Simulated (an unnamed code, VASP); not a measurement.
**Ta2O5: VASP beside the unnamed code**

One calculation is typed for both programs; each brings its own data sets. How far apart do they land? The cell is taken from a series of runs on this material, whose earlier steps may have relaxed, scaled, displaced or heated it; both programs get it as it stands.

Main program and level: unnamed code; plane waves, with VASP 6.6.1 beside it; HSE06.

## Step 1: Set-up

The structure is tetragonal, space group I4/mmm (No. 139). Conventional cell: a = 5.244 Å, b = 5.244 Å, c = 9.525 Å, α = 90.00°, β = 90.00°, γ = 90.00°. Nearest to Ta lie 5 O at 1.88 to 1.92 Å. O has 2 Ta at 1.88 Å nearest. Nearest to O lie 2 Ta at 1.92 Å. Farther neighbours and most contacts between anions are not listed.

## Step 2: unnamed code: single point, HSE06

Unnamed-code runs on PAW files that the input asks for by source.

With cell and atoms fixed, the geometry can't cause a difference; cores, projectors, grids and the points listed under the comparison can.

input.yaml reads:

```yaml
crystal:
  lattice:
    - [-2.6221613017, 2.6221613017, 4.7625340212]
    - [2.6221613017, -2.6221613017, 4.7625340212]
    - [2.6221613017, 2.6221613017, -4.7625340212]
  atoms:
    - { symbol: Ta, position: [0.1974702094, 0.1974702094, 0.0] }
    - { symbol: Ta, position: [0.8025297906, 0.8025297906, 0.0] }
    - { symbol: O, position: [0.0, 0.0, 0.0] }
    - { symbol: O, position: [0.5, 0.0, 0.0] }
    - { symbol: O, position: [0.0, 0.5, 0.0] }
    - { symbol: O, position: [0.0, 0.0, 0.5] }
    - { symbol: O, position: [0.5, 0.5, 0.5] }
kpoints:
  mp_grid: { grid: [4, 4, 4] }
hamiltonian:
  xc: hse06
  pseudopotentials: { kind: paw, source: dft }
scf:
  occupations: { method: fixed }
  n_extra_bands: 6
  lower_state_search: "off"
  convergence: { dr2_threshold: 1.0e-09 }
output:
  eigenvalues: true
```

On the command line:

```
dft run input.yaml --threads 4 --pin off --max-ram 18432MiB --backend cpu --events-out ev --progress --plain --runs-dir out
```

Numbers of over 12 decimals in the logs are rounded to 6 here.

Output:

```text
scf.n_extra_bands = 6 over 42 filled bands (N_el = 84.0): the run solves 48 bands
Engine: dft, aarch64-unknown-linux-gnu
Pseudopotentials: kind: paw
Pseudopotential: Ta, paw, valence charge 27, recommended cutoff 520 eV (normal), Ta.paw
Pseudopotential: O, paw, valence charge 6, recommended cutoff 930 eV (normal), O.paw
Functional definition: HSE06
  parameter a = 0.25
  parameter omega = 0.11/bohr
  exchange = pbe_x - a*pbe_x_sr(omega) + a*exact_x_sr(omega)
  correlation = pbe_c
davidson cushion auto → on  (no smearing: the cushion is to keep the highest requested band from converging to the state above it; pin scf.eigensolver.cushion to override)
Crystal: 7 atoms, lattice volume = 130.984 Å³
Basis set: ecut = 930 eV, 8387 PW (Γ)
Bands: 48, of which v1, the nominal top of the filled ones, is band 42 counted from 1 (41 counted from 0)
Symmetry: 16 space group operations
Space group: I4/mmm (ITA 139), of the structure as read, at distance tolerance 5.1e-5 Å
k-points: 13 of 64
Non-local potential: Ta, projectors of the file, l = 0: 3, l = 1: 3, l = 2: 2, l = 3: 3
Non-local potential: O, projectors of the file, l = 0: 2, l = 1: 2, l = 2: 1
PAW form: soft (Blöchl's): semilocal exchange-correlation on the pseudo side does not see the compensation charge
PAW frozen core: Ta, regenerated for the run's functional, and the local potential with it (the file was generated under x = pbe(κ = 0.804, μ = 0.219515), c = pbe(β = 0.066725))
PAW frozen core: O, regenerated for the run's functional, and the local potential with it (the file was generated under x = pbe(κ = 0.804, μ = 0.219515), c = pbe(β = 0.066725))
PAW one-centre angular grid: Ta, 590 points (default); XC on 143 of its mesh's 597 points in the sphere
PAW one-centre angular grid: O, 110 points (default); XC on 64 Gauss nodes
Initial density: superposition of atomic densities (chi_scale 0.1, normalization cell, long waves kept (reshape's long-wave potential 0.01 eV rms))
Initial wavefunctions: pseudopotential atomic-orbital guess
Functional: x = pbe(κ = 0.804, μ = 0.219515), c = pbe(β = 0.066725), warm-up for x = pbe(κ = 0.804, μ = 0.219515) + 0.25 (exact − pbe) at short range (hse, ω = 0.207870 Å⁻¹), c = pbe(β = 0.066725); HSE06 as pw.x's `hse` composes it (authors' and Libxc's form: `xc: wpbeh`)
SCF iter   1: F=—  HF=-36409.250850 eV  |F-HF|=—  |Δ(HF+E_count)|=         —  Δρ=6.83e-2  dr2=5.69e0  ethr=1.00e-1  ⟨swp⟩=4.0  Hψ=1834  notcnv=0
preconditioner: auto → none  [insulator: Δε(μ)=1.381 eV  Ē_g=17.528 eV  n_scr=34 (ndim 8)  ℏωp=26.8 eV  f_vac=0.301]
iter 2 solved again at ethr=5.62e-4 eV; its pass at ethr=6.77e-3 eV (dr2=4.72e-1 eV) is discarded
SCF iter   2: F=—  HF=-36407.226011 eV  |F-HF|=—  |Δ(HF+E_count)|=    2.02e0  Δρ=2.68e-2  dr2=4.74e-1  ethr=5.62e-4  ⟨swp⟩=2.1  Hψ=3284  notcnv=0
SCF iter   3: F=—  HF=-36407.155463 eV  |F-HF|=—  |Δ(HF+E_count)|=   7.05e-2  Δρ=1.77e-2  dr2=2.55e-1  ethr=5.62e-4  ⟨swp⟩=3.1  Hψ=1715  notcnv=0
SCF iter   4: F=—  HF=-36407.131142 eV  |F-HF|=—  |Δ(HF+E_count)|=   2.43e-2  Δρ=8.61e-3  dr2=8.51e-2  ethr=3.03e-4  ⟨swp⟩=3.2  Hψ=1540  notcnv=0
SCF iter   5: F=—  HF=-36407.118496 eV  |F-HF|=—  |Δ(HF+E_count)|=   1.26e-2  Δρ=2.23e-3  dr2=3.47e-3  ethr=1.01e-4  ⟨swp⟩=3.0  Hψ=1486  notcnv=0
SCF iter   6: F=—  HF=-36407.120447 eV  |F-HF|=—  |Δ(HF+E_count)|=   1.95e-3  Δρ=1.61e-3  dr2=2.62e-3  ethr=4.13e-6  ⟨swp⟩=3.8  Hψ=1726  notcnv=0
SCF iter   7: F=-36407.119977 eV  HF=-36407.119951 eV  |F-HF|=2.55e-5  |Δ(HF+E_count)|=   4.95e-4  Δρ=2.92e-4  dr2=3.56e-5  ethr=3.12e-6  ⟨swp⟩=3.0  Hψ=1540  notcnv=0
SCF 1 stopped early in 7 iterations: F = -36407.119977 eV  dr2 = 3.56e-5
  greatest PAW one-centre occupation: 0.997 electrons in one spin orbital (limit 2), on the Ta atom at site 1 (counted from 0), in its partial waves of l = 3
Initial density: handed on by an earlier stage of this run
Initial wavefunctions: those handed on with the density
Functional: x = pbe(κ = 0.804, μ = 0.219515) + 0.25 (exact − pbe) at short range (hse, ω = 0.207870 Å⁻¹), c = pbe(β = 0.066725); HSE06 as pw.x's `hse` composes it (authors' and Libxc's form: `xc: wpbeh`)
Exchange kernel: α = 0.2500, screened, ω = 0.2079 Å⁻¹, Wigner–Seitz truncation, v(0) = 1046.1482 eV·Å³, q-mesh 4×4×4, nearest image of the exchange supercell L = 20.98 Å, pair-density grid 32×32×32, without the augmentation charges, whose exchange is taken in its separable form by FFT convolution over the k-point mesh (sized by the pseudopotential files, 48×48×45 at the most), smooth part of the exact exchange by density-matrix convolution
Frozen-core exchange: fock
SCF iter   1: F=—  HF=-36406.633332 eV  |F-HF|=—  |Δ(HF+E_count)|=         —  Δρ=1.24e-2  dr2=2.37e-1  ethr=4.24e-7  ⟨swp⟩=7.8  Hψ=3702  notcnv=0
preconditioner: auto → none  [insulator: Δε(μ)=3.465 eV  Ē_g=23.214 eV  n_scr=34 (ndim 8)  ℏωp=29.0 eV  f_vac=0.374]
SCF iter   2: F=—  HF=-36406.495535 eV  |F-HF|=—  |Δ(HF+E_count)|=   1.38e-1  Δρ=9.40e-3  dr2=7.54e-2  ethr=4.24e-7  ⟨swp⟩=5.7  Hψ=3059  notcnv=0
[...]
SCF iter   7: F=-36406.520033 eV  HF=-36406.520070 eV  |F-HF|=3.71e-5  |Δ(HF+E_count)|=   6.77e-4  Δρ=2.34e-4  dr2=3.75e-5  ethr=1.17e-7  ⟨swp⟩=4.4  Hψ=2029  notcnv=0
SCF 2 stopped early in 7 iterations: F = -36406.520033 eV  dr2 = 3.75e-5
  greatest PAW one-centre occupation: 0.998 electrons in one spin orbital (limit 2), on the Ta atom at site 1 (counted from 0), in its partial waves of l = 3
hybrid outer 1: dexx = +4.666e-2 eV, tail = 4.84e-3 eV
Exchange kernel: α = 0.2500, screened, ω = 0.2079 Å⁻¹, Wigner–Seitz truncation, v(0) = 1046.1482 eV·Å³, q-mesh 4×4×4, nearest image of the exchange supercell L = 20.98 Å, pair-density grid 32×32×32, without the augmentation charges, whose exchange is taken in its separable form by FFT convolution over the k-point mesh (sized by the pseudopotential files, 48×48×45 at the most), smooth part of the exact exchange by density-matrix convolution
Frozen-core exchange: fock
SCF iter   1: F=—  HF=-36406.517164 eV  |F-HF|=—  |Δ(HF+E_count)|=         —  Δρ=2.88e-4  dr2=1.25e-4  ethr=2.88e-5  ⟨swp⟩=2.1  Hψ=1379  notcnv=0
preconditioner: auto → none  [insulator: Δε(μ)=3.156 eV  Ē_g=19.618 eV  n_scr=34 (ndim 8)  ℏωp=26.8 eV  f_vac=0.378]
iter 2 solved again at ethr=7.06e-10 eV; its pass at ethr=1.07e-7 eV (dr2=5.93e-7 eV) is discarded
SCF iter   2: F=—  HF=-36406.517145 eV  |F-HF|=—  |Δ(HF+E_count)|=   1.84e-5  Δρ=3.88e-5  dr2=2.08e-6  ethr=7.06e-10  ⟨swp⟩=4.0  Hψ=3534  notcnv=0
SCF iter   3: F=—  HF=-36406.517160 eV  |F-HF|=—  |Δ(HF+E_count)|=   1.46e-5  Δρ=3.01e-5  dr2=1.19e-6  ethr=7.06e-10  ⟨swp⟩=4.5  Hψ=2264  notcnv=0  defer=1
SCF iter   4: F=-36406.517159 eV  HF=-36406.517159 eV  |F-HF|=8.44e-8  |Δ(HF+E_count)|=   5.09e-7  Δρ=9.98e-6  dr2=1.40e-7  ethr=7.06e-10  ⟨swp⟩=3.8  Hψ=1876  notcnv=0
SCF 3 stopped early in 4 iterations: F = -36406.517159 eV  dr2 = 1.40e-7
hybrid outer 2: dexx = +1.350e-5 eV, tail = 2.01e-6 eV, Δε = 9.49e-3 eV (about 8.09e-4 eV left of the loop's levels)
Exchange kernel: α = 0.2500, screened, ω = 0.2079 Å⁻¹, Wigner–Seitz truncation, v(0) = 1046.1482 eV·Å³, q-mesh 4×4×4, nearest image of the exchange supercell L = 20.98 Å, pair-density grid 32×32×32, without the augmentation charges, whose exchange is taken in its separable form by FFT convolution over the k-point mesh (sized by the pseudopotential files, 48×48×45 at the most), smooth part of the exact exchange by density-matrix convolution
Frozen-core exchange: fock
SCF iter   1: F=—  HF=-36406.517157 eV  |F-HF|=—  |Δ(HF+E_count)|=         —  Δρ=3.77e-6  dr2=1.29e-8  ethr=1.20e-8  ⟨swp⟩=3.3  Hψ=1400  notcnv=0
preconditioner: auto → none  [insulator: Δε(μ)=3.164 eV  Ē_g=19.620 eV  n_scr=34 (ndim 8)  ℏωp=26.8 eV  f_vac=0.378]
SCF iter   2: F=—  HF=-36406.517157 eV  |F-HF|=—  |Δ(HF+E_count)|=   9.06e-9  Δρ=2.49e-6  dr2=6.26e-9  ethr=1.41e-11  ⟨swp⟩=5.2  Hψ=2140  notcnv=0  defer=1
iter 3 solved again at ethr=1.00e-12 eV; its pass at ethr=7.13e-12 eV (dr2=1.34e-10 eV) is discarded
SCF iter   3: F=-36406.517157 eV  HF=-36406.517157 eV  |F-HF|=1.24e-10  |Δ(HF+E_count)|=   1.58e-9  Δρ=5.63e-7  dr2=2.44e-10  ethr=1.57e-12 (applied; sched 1.00e-12)  ⟨swp⟩=2.0  Hψ=2897  notcnv=0
SCF 4 converged in 3 iterations: F = -36406.517157 eV  dr2 = 2.44e-10
hybrid outer 3: dexx = +1.091e-8 eV, tail = 9.05e-10 eV, Δε = 2.59e-4 eV (about 1.80e-5 eV left of the loop's levels)
the search or the solves at the SCF's close seem to have found levels that the self-consistency loop had missed (the run counts 3). By its estimate they hold under 1e-12 electrons; where the run keeps them, the occupations were computed again with them
hybrid SCF converged: 3 outer / 14 inner (+7 warm-up), last move |dexx| = 1.09e-8 eV, tail = 9.05e-10 eV
Stability not checked: this state was not tested for a lower state beside it, because the functional holds exact exchange (a hybrid, or Hartree-Fock), whose exchange loop this test does not read (fock_operator; see scf.lower_state_search)
Free energy (F): -36406.517157 eV
Frozen-core exchange: fock
Harris-Foulkes:  -36406.517157 eV  (|F-HF|=1.24e-10)
Internal energy: -36406.517157 eV  (E = F + TS)
E sigma→0 (E₀):  -36406.517157 eV
Fermi energy:    4.500202 eV
--- Per-component energies (eV) ---
  E_band       = -1302.133004
  E_kinetic    = 2199.948586
  E_local      = -29457.518066  (includes V_loc(G=0)·N_el)
  E_nonlocal   = 5352.184009
  E_hartree    = 10663.177652
  E_xc         = -1292.933041
  E_vxc        = -914.014266  (∫ρ·V_xc dr)
  E_exx        = -344.531161  (= α·E_x^exact, valence–valence)
  E_paw        = -15427.851209  (= ΣΔE_a)
  E_vpaw       = 879.973916  (= ΣTr[D̂ρ^β])
  E_aug_tail   = -0.000005  (compensation charges beyond the density's cutoff)
  E_ewald      = -8100.061462
  E_core_change = 1.067541  (= ΣΔE_core)
  E_smearing   = -0.000000  (= −TS)
  E_closure    = -0.000000  (closes the sum)
  Σ components = -36406.517157   (vs F -36406.517157, Δ=0.00e0)
--- Band table (eV; the first three rows and the last of 13) ---
  k-point 0: bands = [... 38 lower, 3.0810, 3.3031, 3.3031, 4.5002, 7.6637, 8.0008, 8.0008, 8.5627, ... 2 higher]
  k-point 1: bands = [... 38 lower, 2.4298, 2.4511, 2.7502, 3.7655, 8.0384, 9.1455, 9.3321, 9.6822, ... 2 higher]
  k-point 2: bands = [... 38 lower, 2.1359, 2.1552, 2.2257, 2.4003, 8.0540, 10.0197, 10.0758, 10.9101, ... 2 higher]
  k-point 12: bands = [... 38 lower, 3.0309, 3.2397, 3.2397, 4.4993, 7.7974, 9.9844, 9.9844, 11.0290, ... 2 higher]
```

The job ended after 3.1 min (4 threads of Arm Neoverse V1, shared host; peak memory 11 GiB).

Reading the cycles: dr2 is the Hartree energy of the density residual (eV), the measure of convergence; HF is the Harris–Foulkes estimate of the energy, which meets the free energy F at convergence.

## Step 3: VASP: single point, HSE06

The same cell, functional and mesh now go to VASP, with its own data sets.

Lines of VASP's logs that name or quote its potential files are left out.

The run reads the wave functions of an earlier VASP run, which isn't shown here.

INCAR reads:

```
SYSTEM = Ta2O5
PREC = Accurate
ENCUT = 520
EDIFF = 1E-06
NELM = 100
ISMEAR = 0
SIGMA = 0.01
LREAL = .FALSE.
ALGO = Normal
LHFCALC = .TRUE.
AEXX = 0.25
GGA = PE
HFSCREEN = 0.208
LASPH = .TRUE.
NBANDS = 33
PRECFOCK = Fast
LORBIT = 11
LWAVE = .FALSE.
LCHARG = .FALSE.
KPAR = 8
NCORE = 2
ISIF = 2
```

POSCAR reads:

```
Ta2O5
1.0
   -2.6221613017      2.6221613017      4.7625340212
    2.6221613017     -2.6221613017      4.7625340212
    2.6221613017      2.6221613017     -4.7625340212
Ta O
2 5
Direct
    0.1974702094      0.1974702094      0.0000000000
    0.8025297906      0.8025297906      0.0000000000
    0.0000000000      0.0000000000      0.0000000000
    0.5000000000      0.0000000000      0.0000000000
    0.0000000000      0.5000000000      0.0000000000
    0.0000000000      0.0000000000      0.5000000000
    0.5000000000      0.5000000000      0.5000000000
```

KPOINTS reads:

```
Automatic mesh
0
Gamma
4 4 4
0 0 0
```

PAW data sets: Ta_pv and O (PBE family, release 64).

On the command line:

```
mpirun -np 16 vasp_std
```

Output:

```text
[banner, memory and clock lines left out]
running   16 mpi-ranks, on    1 nodes
 distrk:  each k-point on    2 cores,    8 groups
 distr:  one band on    2 cores,    1 groups

 POSCAR found type information on POSCAR TaO
 POSCAR found :  2 types and       7 ions
 LDA part: xc-table for (Slater+PW92), standard interpolation
 found WAVECAR, reading the header
 POSCAR, INCAR and KPOINTS ok, starting setup
 FFT: planning ... GRIDC
 FFT: planning ... GRID_SOFT
 FFT: planning ... GRID
 reading WAVECAR
 the WAVECAR file was read successfully
 initial charge from wavefunction
 entering main loop
       N       E                     dE             d eps       ncg     rms          rms(c)
DAV:   1    -0.817915912520E+02   -0.81792E+02   -0.15509E+00  1005   0.955E+00    0.366E+00
DAV:   2    -0.817432891515E+02    0.48302E-01   -0.20882E-01   995   0.388E+00    0.174E+00
DAV:   3    -0.817367431695E+02    0.65460E-02   -0.47033E-02  1046   0.144E+00    0.768E-01
DAV:   4    -0.817346728961E+02    0.20703E-02   -0.63806E-03  1034   0.521E-01    0.377E-01
DAV:   5    -0.817341254084E+02    0.54749E-03   -0.25510E-03  1040   0.282E-01    0.184E-01
DAV:   6    -0.817340618177E+02    0.63591E-04   -0.15659E-04  1057   0.900E-02    0.938E-02
DAV:   7    -0.817340298765E+02    0.31941E-04   -0.47200E-05  1084   0.463E-02    0.515E-02
DAV:   8    -0.817340269568E+02    0.29197E-05   -0.10209E-05  1074   0.223E-02    0.309E-02
DAV:   9    -0.817340260470E+02    0.90979E-06   -0.22520E-06   785   0.128E-02
   1 F= -.81734026E+02 E0= -.81734026E+02  d E =-.100217E-23
```

[end of part 1 of 2]

[Lines on the potential files, build, host, timing and source positions are cut from VASP's logs without a mark.]

[Logs are printed without paths, hosts, clocks, repeated set-up lines and the standing remarks that a program may print on its own settings, such as how far it seeks lower states.]

[Hosts, paths, dates, database ids (printed as entryN), source tags and the programs' standing remarks are cut or masked in the printed files.]

[VASP runs that did not converge can be left out without a line of their own.]
